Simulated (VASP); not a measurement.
# Na3PaF8 (I4/mmm) in VASP: single point with PBE

Aim: the single point of Na3PaF8 with PBE.

Everything below comes from runs of VASP 6.6.1. Logs are shortened: lines on timing, memory, paths and dates and some standing lists are left out, and cuts for length are marked.

### 1 The crystal as given

The structure is tetragonal, space group I4/mmm (No. 139). The conventional cell has a = 5.536 Å, b = 5.536 Å, c = 11.028 Å, α = 90.00°, β = 90.00°, γ = 90.00°. Around Na (site symmetry -4m2) lie 8 F at 2.45 Å. Na (site symmetry 4/mmm) is surrounded by 8 F at 2.46 Å. Pa (site symmetry 4/mmm) has 8 F at 2.22 Å as nearest neighbours. F (site symmetry m) is surrounded by 1 Pa at 2.22 Å and 3 Na at 2.45 to 2.46 Å.

### 2 Single point, PBE

File INCAR:

```
PREC     = Accurate       # precision mode
ENCUT    = 520            # plane-wave cutoff, eV
EDIFF    = 1E-6           # SCF threshold, eV
ISMEAR   = 0              # smearing method
SIGMA    = 0.05           # smearing width, eV
LREAL    = False          # projectors in reciprocal space
LASPH    = True           # aspherical terms in the spheres
NELM     = 100            # most SCF steps
ALGO     = Fast           # electronic algorithm
ISIF     = 2              # what is computed and relaxed
LWAVE    = False          # write WAVECAR
LCHARG   = False          # write CHGCAR
GGA      = PE             # functional
NBANDS   = 57             # bands
```

File KPOINTS:

```
Automatic mesh
0
Gamma
  6 6 6
```

File POSCAR:

```
Na3PaF8
1.0
   -2.7682120443      2.7682120443      5.5142092996
    2.7682120443     -2.7682120443      5.5142092996
    2.7682120443      2.7682120443     -5.5142092996
Na Pa F
3 1 8
Direct
    0.7500000000      0.2500000000      0.5000000000
    0.2500000000      0.7500000000      0.5000000000
    0.5000000000      0.5000000000      0.0000000000
    0.0000000000      0.0000000000      0.0000000000
    0.3481017431      0.3481017431      0.4634186559
    0.3481017431      0.8846830871      0.0000000000
    0.8846830871      0.8846830871      0.5365813440
    0.8846830871      0.3481017431      0.0000000000
    0.6518982569      0.1153169129      0.0000000000
    0.6518982569      0.6518982569      0.5365813440
    0.1153169129      0.6518982569      0.0000000000
    0.1153169129      0.1153169129      0.4634186559
```

Potentials or basis: VASP PAW PBE potentials, release 64 (Na_pv, Pa, F).

The run is started by

```sh
$ cat potpaw_PBE.64/Na_pv/POTCAR potpaw_PBE.64/Pa/POTCAR potpaw_PBE.64/F/POTCAR > POTCAR
$ mpirun -np 1 vasp_std > vasp.out
```

OUTCAR:

```text
PREC = Accurate
   ENCUT = 520
   EDIFF = 1E-6
   ISMEAR = 0
   LREAL = False
   LASPH = True
   NELM = 100
   ISIF = 2
   GGA = PE

 ion  position               nearest neighbor table
   1  0.750  0.250  0.500-
   2  0.250  0.750  0.500-
   3  0.500  0.500  0.000-
   4  0.000  0.000  0.000-  12 2.22   5 2.22   7 2.22   8 2.22   9 2.22  10 2.22  11 2.22   6 2.22

   5  0.348  0.348  0.463-   4 2.22
   6  0.348  0.885  0.000-   4 2.22
   7  0.885  0.885  0.537-   4 2.22
   8  0.885  0.348  0.000-   4 2.22
   9  0.652  0.115  0.000-   4 2.22
  10  0.652  0.652  0.537-   4 2.22
  11  0.115  0.652  0.000-   4 2.22
  12  0.115  0.115  0.463-   4 2.22

  LATTYP: Found a body centered tetragonal cell.
 ALAT       =     5.5364240886
 C/A-ratio  =     1.9919750407

  Lattice vectors:

 A1 = (  -2.7682120443,   2.7682120443,   5.5142092996)
 A2 = (   2.7682120443,  -2.7682120443,   5.5142092996)
 A3 = (   2.7682120443,   2.7682120443,  -5.5142092996)

Analysis of symmetry for initial positions (statically):
=====================================================================
 Subroutine PRICEL returns:
 Original cell was already a primitive cell.

 Routine SETGRP: Setting up the symmetry group for a
 body centered tetragonal supercell.

 Subroutine GETGRP returns: Found 16 space group operations
 (whereof 16 operations were pure point group operations)
 out of a pool of 16 trial point group operations.

The static configuration has the point symmetry D_4h.

Analysis of symmetry for dynamics (positions and initial velocities):
=====================================================================
 Subroutine PRICEL returns:
 Original cell was already a primitive cell.

 Routine SETGRP: Setting up the symmetry group for a
 body centered tetragonal supercell.

 Subroutine GETGRP returns: Found 16 space group operations
 (whereof 16 operations were pure point group operations)
 out of a pool of 16 trial point group operations.

The dynamic configuration has the point symmetry D_4h.

 Subroutine INISYM returns: Found 16 space group operations
 (whereof 16 operations are pure point group operations),
 and found     1 'primitive' translations

----------------------------------------------------------------------------------------

                                     Primitive cell

  volume of cell :     169.0215

  direct lattice vectors                    reciprocal lattice vectors
    -2.768212044  2.768212044  5.514209300     0.000000000  0.180622001  0.090674832
     2.768212044 -2.768212044  5.514209300     0.180622001  0.000000000  0.090674832
     2.768212044  2.768212044 -5.514209300     0.180622001  0.180622001  0.000000000

  length of vectors
     6.762580872  6.762580872  6.762580872     0.202104509  0.202104509  0.255438084

  position of ions in fractional coordinates (direct lattice)
     0.750000000  0.250000000  0.500000000
     0.250000000  0.750000000  0.500000000
     0.500000000  0.500000000  0.000000000
     0.000000000  0.000000000  0.000000000
     0.348101743  0.348101743  0.463418656
     0.348101743  0.884683087  0.000000000
     0.884683087  0.884683087  0.536581344
     0.884683087  0.348101743  0.000000000
     0.651898257  0.115316913  0.000000000
     0.651898257  0.651898257  0.536581344
     0.115316913  0.651898257  0.000000000
     0.115316913  0.115316913  0.463418656

  ion indices of the primitive-cell ions
   primitive index   ion index
                 1           1
                 2           2
                 3           3
                 4           4
                 5           5
                 6           6
                 7           7
                 8           8
                 9           9
                10          10
                11          11
                12          12

----------------------------------------------------------------------------------------

 KPOINTS: Automatic mesh

Automatic generation of k-mesh.
 Grid dimensions read from file:
 generate k-points for:    6    6    6

 Generating k-lattice:

  Cartesian coordinates                     Fractional coordinates (reciprocal lattice)
     0.000000000  0.030103667  0.015112472     0.166666667 -0.000000000  0.000000000
     0.030103667  0.000000000  0.015112472    -0.000000000  0.166666667  0.000000000
     0.030103667  0.030103667  0.000000000     0.000000000  0.000000000  0.166666667

  Length of vectors
     0.033684085  0.033684085  0.042573014

  Shift w.r.t. Gamma in fractional coordinates (k-lattice)
     0.000000000  0.000000000  0.000000000

 Subroutine IBZKPT returns following result:
 ===========================================

 Found     30 irreducible k-points:

 Following reciprocal coordinates:
            Coordinates               Weight
  0.000000  0.000000  0.000000      1.000000
  0.166667  0.000000 -0.000000      8.000000
  0.333333 -0.000000  0.000000      8.000000
  0.500000  0.000000 -0.000000      4.000000
  0.166667  0.166667  0.000000      8.000000
  0.333333  0.166667  0.000000     16.000000
[... 16 lines left out ...]
 -0.333333 -0.333333  0.166667      8.000000
 -0.166667 -0.333333  0.166667      8.000000
 [... further k-points ...]
   k-points           NKPTS =     30   k-points in BZ     NKDIM =     30   number of bands    NBANDS=     57
   number of dos      NEDOS =    301   number of ions     NIONS =     12
   total plane-waves  NPLWV = 125000
   dimension x,y,z NGX =    50 NGY =   50 NGZ =   50
   dimension x,y,z NGXF=   100 NGYF=  100 NGZF=  100
   ions per type =               3   1   8
   NGX,Y,Z   is equivalent  to a cutoff of  12.29, 12.29, 12.29 a.u.
   NGXF,Y,Z  is equivalent  to a cutoff of  24.58, 24.58, 24.58 a.u.
 SYSTEM =  unknown system
   PREC   = accura    normal or accurate (medium, high low for compatibility)
   ISTART =      0    job   : 0-new  1-cont  2-samecut
   ICHARG =      2    charge: 1-file 2-atom 10-const
   ISPIN  =      1    spin polarized calculation?
   LNONCOLLINEAR =      F non collinear calculations
   LSORBIT =      F    spin-orbit coupling
   LASPH  =      T    aspherical Exc in radial PAW
   ENCUT  =  520.0 eV  38.22 Ry    6.18 a.u.  12.57 12.57 12.57*2*pi/ulx,y,z
   NELM   =    100;   NELMIN=  2; NELMDL= -5     # of ELM steps
   EDIFF  = 0.1E-05   stopping-criterion for ELM
   LREAL  =      F    real-space projection
   EDIFFG = 0.1E-04   stopping-criterion for IOM
   NSW    =      0    number of steps for IOM
   IBRION =     -1    ionic relax: 0-MD 1-quasi-New 2-CG
   NFREE  =      0    steps in history (QN), initial steepest desc. (CG)
   ISIF   =      2    stress and relaxation
   ISYM   =      2    0-nonsym 1-usesym 2-fastsym
   POTIM  = 0.5000    time-step for ionic-motion
   TEBEG  =    0.0;   TEEND  =   0.0 temperature during run
   PSTRESS=    0.0 pullay stress
   NELECT =      90.0000    total number of electrons
   NUPDOWN=      -1.0000    fix difference up-down
   EMIN   =  10.00;   EMAX   =-10.00  energy-range for DOS
   EFERMI =   0.00;   METHOD = LEGACY
   ISMEAR =     0;   SIGMA  =   0.05  broadening in eV -4-tet -1-fermi 0-gaus
   EFERMI_NEDOS =   21; number of points for ismear=-14 and -15
   IALGO  =     68    algorithm
   IMIX   =      4    mixing-type and parameters
     AMIX     =   0.40;   BMIX     =  1.00
     AMIX_MAG =   1.60;   BMIX_MAG =  1.00
  volume/ion in A,a.u.               =      14.09        95.05
  Fermi-wavevector in a.u.,A,eV,Ry     =   1.326911  2.507498 23.955668  1.760692
  Thomas-Fermi vector in A             =   2.456262
   LORBIT       =      0    0 simple, 1 ext, 2 COOP (PROOUT), +10 PAW based schemes
   GGA     = PE    functional components
   LHFCALC =     F    Hartree Fock is set to
   AEXX    =    0.0000 exact exchange contribution
   IVDW    =     0    specifies the selected vdW correction
   LEPSILON=     F    determine dielectric tensor
   LRPA    =     F    only Hartree local field effects (RPA)
 non-spin polarized calculation
 RMM-DIIS sequential band-by-band and
 Gauss-broadening in eV      SIGMA  =   0.05
  energy-cutoff  :      520.00
  volume of cell :      169.02
 maximum number of plane-waves:      4582
   NGX = 25   NGY = 25   NGZ = 25

 number of electron      89.9999978 magnetization

 Free energy of the ion-electron system (eV)
  ---------------------------------------------------
  ext. energy  EPLUGINS =         0.00000000
  ---------------------------------------------------
  free energy    TOTEN  =       -68.21707984 eV

  energy without entropy =      -68.21707984  energy(sigma->0) =      -68.21707984

 E-fermi :  -1.0014     XC(G=0):  -9.0153

 val. band max:       -1.2059771129   @ k =   0.5000   0.5000   0.5000
 cond. band min:       3.1145896637   @ k =   0.0000   0.0000   0.0000
 fundamental gap:      4.3205667766
 Fermi energy:        -1.0014235349

 k-point     1 :       0.0000    0.0000    0.0000
  band No.  band energies     occupation
      1     -40.4949      2.00000
      2     -22.1194      2.00000
      3     -22.0321      2.00000
      4     -22.0321      2.00000
      5     -21.4242      2.00000
      6     -21.2493      2.00000
[... 49 lines left out ...]
     56      10.3531      0.00000
     57      11.1362      0.00000

 k-point     2 :       0.1667    0.0000   -0.0000
  band No.  band energies     occupation
      1     -40.4949      2.00000
      2     -22.1062      2.00000
      3     -22.0519      2.00000
      4     -22.0248      2.00000
      5     -21.4237      2.00000
      6     -21.2520      2.00000
[... 49 lines left out ...]
     56       9.6277      0.00000
     57      10.7931      0.00000
[... 1258 lines left out ...]
     56       8.9448      0.00000
     57      10.2760      0.00000

 k-point    24 :      -0.1667   -0.3333    0.1667
  band No.  band energies     occupation
      1     -40.4949      2.00000
      2     -22.1119      2.00000
      3     -22.0816      2.00000
      4     -22.0597      2.00000
      5     -21.4360      2.00000
      6     -21.1876      2.00000
[... 49 lines left out ...]
     56       9.3846      0.00000
     57       9.8610      0.00000

 [... further k-points ...]

------------------------ aborting loop because EDIFF is reached ----------------------------------------

  FORCE on cell =-STRESS in cart. coord.  units (eV):
  Direction    XX          YY          ZZ          XY          YZ          ZX
  --------------------------------------------------------------------------------------
  -------------------------------------------------------------------------------------
  Total       -0.0060493     -0.0060493     -0.0001344      0.0000000      0.0000000      0.0000000
  in kB       -0.0573422     -0.0573422     -0.0012735      0.0000000      0.0000000      0.0000000
  external PRESSURE =      -0.0386526 kB  Pullay stress =       0.0000000 kB

 VOLUME and BASIS-vectors are now :
 -----------------------------------------------------------------------------
  energy-cutoff  :      520.00
  volume of cell :      169.02
      direct lattice vectors                 reciprocal lattice vectors
    -2.768212044  2.768212044  5.514209300     0.000000000  0.180622001  0.090674832
     2.768212044 -2.768212044  5.514209300     0.180622001  0.000000000  0.090674832
     2.768212044  2.768212044 -5.514209300     0.180622001  0.180622001  0.000000000

 POSITION                                       TOTAL-FORCE (eV/Angst)
 -----------------------------------------------------------------------------------
      0.00000      2.76821      2.75710         0.000000     -0.000000      0.000000
      2.76821      0.00000      2.75710         0.000000     -0.000000      0.000000
      0.00000      0.00000      5.51421         0.000000     -0.000000      0.000000
      0.00000      0.00000      0.00000         0.000000     -0.000000      0.000000
      1.28284      1.28284      1.28362         0.019831      0.019831      0.018976
      1.48537     -1.48537      6.79783        -0.019831      0.019831      0.018976
      1.48537      1.48537      6.79783        -0.019831     -0.019831      0.018976
     -1.48537      1.48537      6.79783         0.019831     -0.019831      0.018976
     -1.48537      1.48537      4.23059         0.019831     -0.019831     -0.018976
      1.48537      1.48537      4.23059        -0.019831     -0.019831     -0.018976
      1.48537     -1.48537      4.23059        -0.019831      0.019831     -0.018976
      1.28284      1.28284     -1.28362         0.019831      0.019831     -0.018976
 -----------------------------------------------------------------------------------
    total drift:                                0.000001      0.000001     -0.000002

  FREE ENERGIE OF THE ION-ELECTRON SYSTEM (eV)
  ---------------------------------------------------
  free  energy   TOTEN  =       -68.2170798426 eV

  energy  without entropy=      -68.2170798426  energy(sigma->0) =      -68.21707984
```

Wall time 25 min (1 thread of Intel Xeon Platinum 8488C (Sapphire Rapids), shared host); peak memory 0.5 GiB.

Results:

```yaml
Free_energy: -68.2171 eV
Pressure: 0.0 GPa
Largest_force: 0.034 eV/Å
Band_gap_on_the_k_mesh: 4.32 eV, indirect (least direct gap 4.35 eV)
```

Forces in eV/Å, atoms in the order of the input:
```
Na   0.000  0.000  0.000
Na   0.000  0.000  0.000
Na   0.000  0.000  0.000
Pa   0.000  0.000  0.000
F    0.020  0.020  0.019
F   -0.020  0.020  0.019
F   -0.020 -0.020  0.019
F    0.020 -0.020  0.019
F    0.020 -0.020 -0.019
F   -0.020 -0.020 -0.019
F   -0.020  0.020 -0.019
F    0.020  0.020 -0.019
```

Levels at points of the mesh, in eV from the valence-band top:
```
           k point  band 41  band 42  band 43  band 44  band 45  band 46  band 47  band 48  band 49  band 50
(0.00, 0.00, 0.00)    -0.36    -0.36    -0.16    -0.06    -0.03     4.32     4.37     4.37     4.51     4.56
(0.50, 0.00, 0.00)    -0.60    -0.37    -0.35    -0.27    -0.14     4.33     4.37     4.39     4.45     4.52
(0.50, 0.50, 0.00)    -0.60    -0.56    -0.53    -0.39    -0.32     4.35     4.40     4.41     4.49     4.50
(0.50, 0.50, 0.50)    -0.27    -0.25    -0.25    -0.22     0.00     4.35     4.35     4.35     4.47     4.55
```

Caveat: spin-orbit coupling is left out, which moves the levels of the heavy elements. A k mesh can miss the band edges.
